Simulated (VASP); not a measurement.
# TiSeS (P3m1) in VASP: single point with r2SCAN

Aim: the single point of TiSeS with r2SCAN.

Program: VASP 6.6.1. These are calculated values, not measurements. Logs are shortened: lines on timing, memory, paths and dates and some standing lists are left out, and cuts for length are marked.

### Step 1. The cell of the first run

Symmetry: P3m1, No. 156, trigonal system. The conventional cell has a = 3.488 Å, b = 3.488 Å, c = 6.182 Å, α = 90.00°, β = 90.00°, γ = 120.00°. Ti (site symmetry 3m) has 3 S at 2.41 Å and 3 Se at 2.57 Å within 3.2 Å. Se (site symmetry 3m) has 3 Ti at 2.57 Å and 6 Se at 3.49 Å and 3 S at 3.55 Å within 3.6 Å. S (site symmetry 3m) has 3 Ti at 2.41 Å within 3.2 Å.

### Step 2. Single point, r2SCAN

Input file POSCAR:

```
TiSeS
1.0
    3.4882700000      0.0000000000      0.0000000000
   -1.7441300000      3.0209300000      0.0000000000
    0.0000000000      0.0000000000      6.1818900000
Ti Se S
1 1 1
Direct
    0.3333333333      0.6666666667      0.9859800000
    0.6666666667      0.3333333333      0.2432100000
    0.0000000000      0.0000000000      0.7708100000
```

Input file INCAR.step1:

```
SYSTEM = TiSeS
  ALGO = Normal
  EDIFF = 1E-5
  ENCUT = 550
  GGA = PE
  GGA_COMPAT = .FALSE.
  ISMEAR = 0
  LASPH = .TRUE.
  LCHARG = .FALSE.
  LREAL = .FALSE.
  LWAVE = .TRUE.
  NBANDS = 19
  NELM = 120
  PREC = Accurate
  SIGMA = 0.01
```

Input file INCAR.step2:

```
SYSTEM = TiSeS
  ALGO = Normal
  EDIFF = 1E-6
  ENCUT = 550
  GGA_COMPAT = .FALSE.
  ISIF = 2
  ISMEAR = 0
  ISTART = 1
  LASPH = .TRUE.
  LCHARG = .FALSE.
  LMIXTAU = .TRUE.
  LREAL = .FALSE.
  LWAVE = .FALSE.
  METAGGA = R2SCAN
  NBANDS = 19
  NELM = 120
  PREC = Accurate
  SIGMA = 0.01
```

Input file KPOINTS:

```
k-points
0
G
  3 3 1
  0 0 0
```

Potentials or basis: VASP PAW PBE potentials, release 64 (Ti_sv, Se, S).

Run with:

```console
$ cat potpaw_PBE.64/Ti_sv/POTCAR potpaw_PBE.64/Se/POTCAR potpaw_PBE.64/S/POTCAR > POTCAR
$ cp INCAR.step1 INCAR
$ mpirun -np 1 vasp_std > vasp.out
$ cp INCAR.step2 INCAR
$ mpirun -np 1 vasp_std > vasp.out
```

OUTCAR:

```text
SYSTEM = TiSeS
   EDIFF = 1E-6
   ENCUT = 550
   ISIF = 2
   ISMEAR = 0
   ISTART = 1
   LASPH = .TRUE.
   LREAL = .FALSE.
   METAGGA = R2SCAN
   NELM = 120
   PREC = Accurate

 ion  position               nearest neighbor table
   1  0.333  0.667  0.986-   3 2.41   3 2.41   3 2.41   2 2.57   2 2.57   2 2.57
   2  0.667  0.333  0.243-   1 2.57   1 2.57   1 2.57
   3  0.000  0.000  0.771-   1 2.41   1 2.41   1 2.41

  LATTYP: Found a hexagonal cell.
 ALAT       =     3.4882700000
 C/A-ratio  =     1.7721936662

  Lattice vectors:

 A1 = (   3.4882700000,   0.0000000000,   0.0000000000)
 A2 = (  -1.7441300000,   3.0209300000,   0.0000000000)
 A3 = (   0.0000000000,   0.0000000000,   6.1818900000)

Analysis of symmetry for initial positions (statically):
=====================================================================
 Subroutine PRICEL returns:
 Original cell was already a primitive cell.

 Routine SETGRP: Setting up the symmetry group for a
 hexagonal supercell.

 Subroutine GETGRP returns: Found  6 space group operations
 (whereof  6 operations were pure point group operations)
 out of a pool of 24 trial point group operations.

The static configuration has the point symmetry C_3v.

Analysis of symmetry for dynamics (positions and initial velocities):
=====================================================================
 Subroutine PRICEL returns:
 Original cell was already a primitive cell.

 Routine SETGRP: Setting up the symmetry group for a
 hexagonal supercell.

 Subroutine GETGRP returns: Found  6 space group operations
 (whereof  6 operations were pure point group operations)
 out of a pool of 24 trial point group operations.

The dynamic configuration has the point symmetry C_3v.

 Subroutine INISYM returns: Found  6 space group operations
 (whereof  6 operations are pure point group operations),
 and found     1 'primitive' translations

----------------------------------------------------------------------------------------

                                     Primitive cell

  volume of cell :      65.1436

  direct lattice vectors                    reciprocal lattice vectors
     3.488270000  0.000000000  0.000000000     0.286675057  0.165511471  0.000000000
    -1.744130000  3.020930000  0.000000000     0.000000000  0.331023890  0.000000000
     0.000000000  0.000000000  6.181890000     0.000000000  0.000000000  0.161762827

  length of vectors
     3.488270000  3.488267123  6.181890000     0.331023617  0.331023890  0.161762827

  position of ions in fractional coordinates (direct lattice)
     0.333333333  0.666666667  0.985980000
     0.666666667  0.333333333  0.243210000
     0.000000000  0.000000000  0.770810000

  ion indices of the primitive-cell ions
   primitive index   ion index
                 1           1
                 2           2
                 3           3

----------------------------------------------------------------------------------------

 KPOINTS: k-points

Automatic generation of k-mesh.
 Grid dimensions read from file:
 generate k-points for:    3    3    1

 Generating k-lattice:

  Cartesian coordinates                     Fractional coordinates (reciprocal lattice)
     0.095558352  0.055170490  0.000000000     0.333333333 -0.000000000  0.000000000
     0.000000000  0.110341297  0.000000000     0.000000000  0.333333333  0.000000000
     0.000000000  0.000000000  0.161762827     0.000000000  0.000000000  1.000000000

  Length of vectors
     0.110341206  0.110341297  0.161762827

  Shift w.r.t. Gamma in fractional coordinates (k-lattice)
     0.000000000  0.000000000  0.000000000

 Subroutine IBZKPT returns following result:
 ===========================================

 Found      3 irreducible k-points:

 Following reciprocal coordinates:
            Coordinates               Weight
  0.000000  0.000000  0.000000      1.000000
  0.333333 -0.000000  0.000000      6.000000
  0.333333  0.333333  0.000000      2.000000
   k-points           NKPTS =      3   k-points in BZ     NKDIM =      3   number of bands    NBANDS=     19
   number of dos      NEDOS =    301   number of ions     NIONS =      3
   total plane-waves  NPLWV =  37632
   dimension x,y,z NGX =    28 NGY =   28 NGZ =   48
   dimension x,y,z NGXF=    56 NGYF=   56 NGZF=   96
   ions per type =               1   1   1
   NGX,Y,Z   is equivalent  to a cutoff of  13.34, 13.34, 12.91 a.u.
   NGXF,Y,Z  is equivalent  to a cutoff of  26.69, 26.69, 25.82 a.u.
 SYSTEM =  TiSeS
   PREC   = accura    normal or accurate (medium, high low for compatibility)
   ISTART =      1    job   : 0-new  1-cont  2-samecut
   ICHARG =      0    charge: 1-file 2-atom 10-const
   ISPIN  =      1    spin polarized calculation?
   LNONCOLLINEAR =      F non collinear calculations
   LSORBIT =      F    spin-orbit coupling
   LASPH  =      T    aspherical Exc in radial PAW
   ENCUT  =  550.0 eV  40.42 Ry    6.36 a.u.   6.67  6.67 11.82*2*pi/ulx,y,z
   NELM   =    120;   NELMIN=  2; NELMDL=  0     # of ELM steps
   EDIFF  = 0.1E-05   stopping-criterion for ELM
   LREAL  =      F    real-space projection
   EDIFFG = 0.1E-04   stopping-criterion for IOM
   NSW    =      0    number of steps for IOM
   IBRION =     -1    ionic relax: 0-MD 1-quasi-New 2-CG
   NFREE  =      0    steps in history (QN), initial steepest desc. (CG)
   ISIF   =      2    stress and relaxation
   ISYM   =      2    0-nonsym 1-usesym 2-fastsym
   POTIM  = 0.5000    time-step for ionic-motion
   TEBEG  =    0.0;   TEEND  =   0.0 temperature during run
   PSTRESS=    0.0 pullay stress
   NELECT =      24.0000    total number of electrons
   NUPDOWN=      -1.0000    fix difference up-down
   EMIN   =  10.00;   EMAX   =-10.00  energy-range for DOS
   EFERMI =   0.00;   METHOD = LEGACY
   ISMEAR =     0;   SIGMA  =   0.01  broadening in eV -4-tet -1-fermi 0-gaus
   EFERMI_NEDOS =   21; number of points for ismear=-14 and -15
   IALGO  =     38    algorithm
   IMIX   =      4    mixing-type and parameters
     AMIX     =   0.40;   BMIX     =  1.00
     AMIX_MAG =   1.60;   BMIX_MAG =  1.00
  volume/ion in A,a.u.               =      21.71       146.54
  Fermi-wavevector in a.u.,A,eV,Ry     =   1.173603  2.217788 18.739905  1.377344
  Thomas-Fermi vector in A             =   2.310013
   LORBIT       =      0    0 simple, 1 ext, 2 COOP (PROOUT), +10 PAW based schemes
   METAGGA = R2SCAN    functional components
   LHFCALC =     F    Hartree Fock is set to
   AEXX    =    0.0000 exact exchange contribution
   IVDW    =     0    specifies the selected vdW correction
   LEPSILON=     F    determine dielectric tensor
   LRPA    =     F    only Hartree local field effects (RPA)
 non-spin polarized calculation
 Gauss-broadening in eV      SIGMA  =   0.01
  energy-cutoff  :      550.00
  volume of cell :       65.14
 maximum number of plane-waves:      1943
 NGX is ok and might be reduce to    28
   NGX = 13   NGY = 13   NGZ = 23

 number of electron      24.0000000 magnetization

 Free energy of the ion-electron system (eV)
  ---------------------------------------------------
  ext. energy  EPLUGINS =         0.00000000
  ---------------------------------------------------
  free energy    TOTEN  =       -39.24731528 eV

  energy without entropy =      -39.24731118  energy(sigma->0) =      -39.24731323

 E-fermi :   4.6537     XC(G=0): -10.1557

 val. band max:        4.6283042305   @ k =   0.0000   0.0000   0.0000
 cond. band min:       4.6810518021   @ k =   0.3333  -0.0000   0.0000
 fundamental gap:      0.0527475716
 Fermi energy:         4.6536989220

 k-point     1 :       0.0000    0.0000    0.0000
  band No.  band energies     occupation
      1     -55.9530      2.00000
      2     -31.1972      2.00000
      3     -31.0611      2.00000
      4     -31.0610      2.00000
      5     -10.0080      2.00000
      6      -8.6027      2.00000
[... 11 lines left out ...]
     18      10.6891      0.00000
     19      11.2384      0.00000

 k-point     2 :       0.3333   -0.0000    0.0000
  band No.  band energies     occupation
      1     -55.9462      2.00000
      2     -31.1813      2.00000
      3     -31.1394      2.00000
      4     -31.0789      2.00000
      5      -8.9857      2.00000
      6      -8.3137      2.00000
[... 11 lines left out ...]
     18      11.6201      0.00000
     19      12.2929      0.00000

 k-point     3 :       0.3333    0.3333    0.0000
  band No.  band energies     occupation
      1     -55.9428      2.00000
      2     -31.1729      2.00000
      3     -31.1356      2.00000
      4     -31.1311      2.00000
      5      -8.4230      2.00000
      6      -8.0473      2.00000
[... 11 lines left out ...]
     18      11.0135      0.00000
     19      13.9135      0.00000

------------------------ aborting loop because EDIFF is reached ----------------------------------------

  FORCE on cell =-STRESS in cart. coord.  units (eV):
  Direction    XX          YY          ZZ          XY          YZ          ZX
  --------------------------------------------------------------------------------------
  -------------------------------------------------------------------------------------
  Total        1.6625053      1.6625049     -1.6092494      0.0000028      0.0000000      0.0000000
  in kB       40.8885402     40.8885284    -39.5787342      0.0000677      0.0000000      0.0000000
  external PRESSURE =      14.0661115 kB  Pullay stress =       0.0000000 kB

 VOLUME and BASIS-vectors are now :
 -----------------------------------------------------------------------------
  energy-cutoff  :      550.00
  volume of cell :       65.14
      direct lattice vectors                 reciprocal lattice vectors
     3.488270000  0.000000000  0.000000000     0.286675057  0.165511471  0.000000000
    -1.744130000  3.020930000  0.000000000     0.000000000  0.331023890  0.000000000
     0.000000000  0.000000000  6.181890000     0.000000000  0.000000000  0.161762827

 POSITION                                       TOTAL-FORCE (eV/Angst)
 -----------------------------------------------------------------------------------
      0.00000      2.01395      6.09522        -0.000000      0.000000     -0.048122
      1.74414      1.00698      1.50350        -0.000000      0.000000     -0.139661
      0.00000      0.00000      4.76506         0.000000      0.000000      0.187783
 -----------------------------------------------------------------------------------
    total drift:                               -0.000006     -0.000001      0.000267

  FREE ENERGIE OF THE ION-ELECTRON SYSTEM (eV)
  ---------------------------------------------------
  free  energy   TOTEN  =       -39.2473152838 eV

  energy  without entropy=      -39.2473111824  energy(sigma->0) =      -39.24731323
```

Wall time 58 s (1 thread of Intel Xeon (Emerald Rapids), shared host); peak memory 0.2 GiB.

Results:

```yaml
Free_energy: -39.2473 eV
Pressure: 1.4 GPa
Largest_force: 0.188 eV/Å
Band_gap_on_the_k_mesh: 0.05 eV (least direct gap 0.18 eV)
```

Forces in eV/Å, atoms in the order of the input:
```
Ti   0.000  0.000 -0.048
Se   0.000  0.000 -0.140
S    0.000  0.000  0.188
```

Caveat: the k points lie up to 1.02 Å⁻¹ apart, too coarse for converged energies, forces and pressures; the PAW data sets were made with another functional, which shifts forces and pressure a little. A k mesh can miss the band edges.
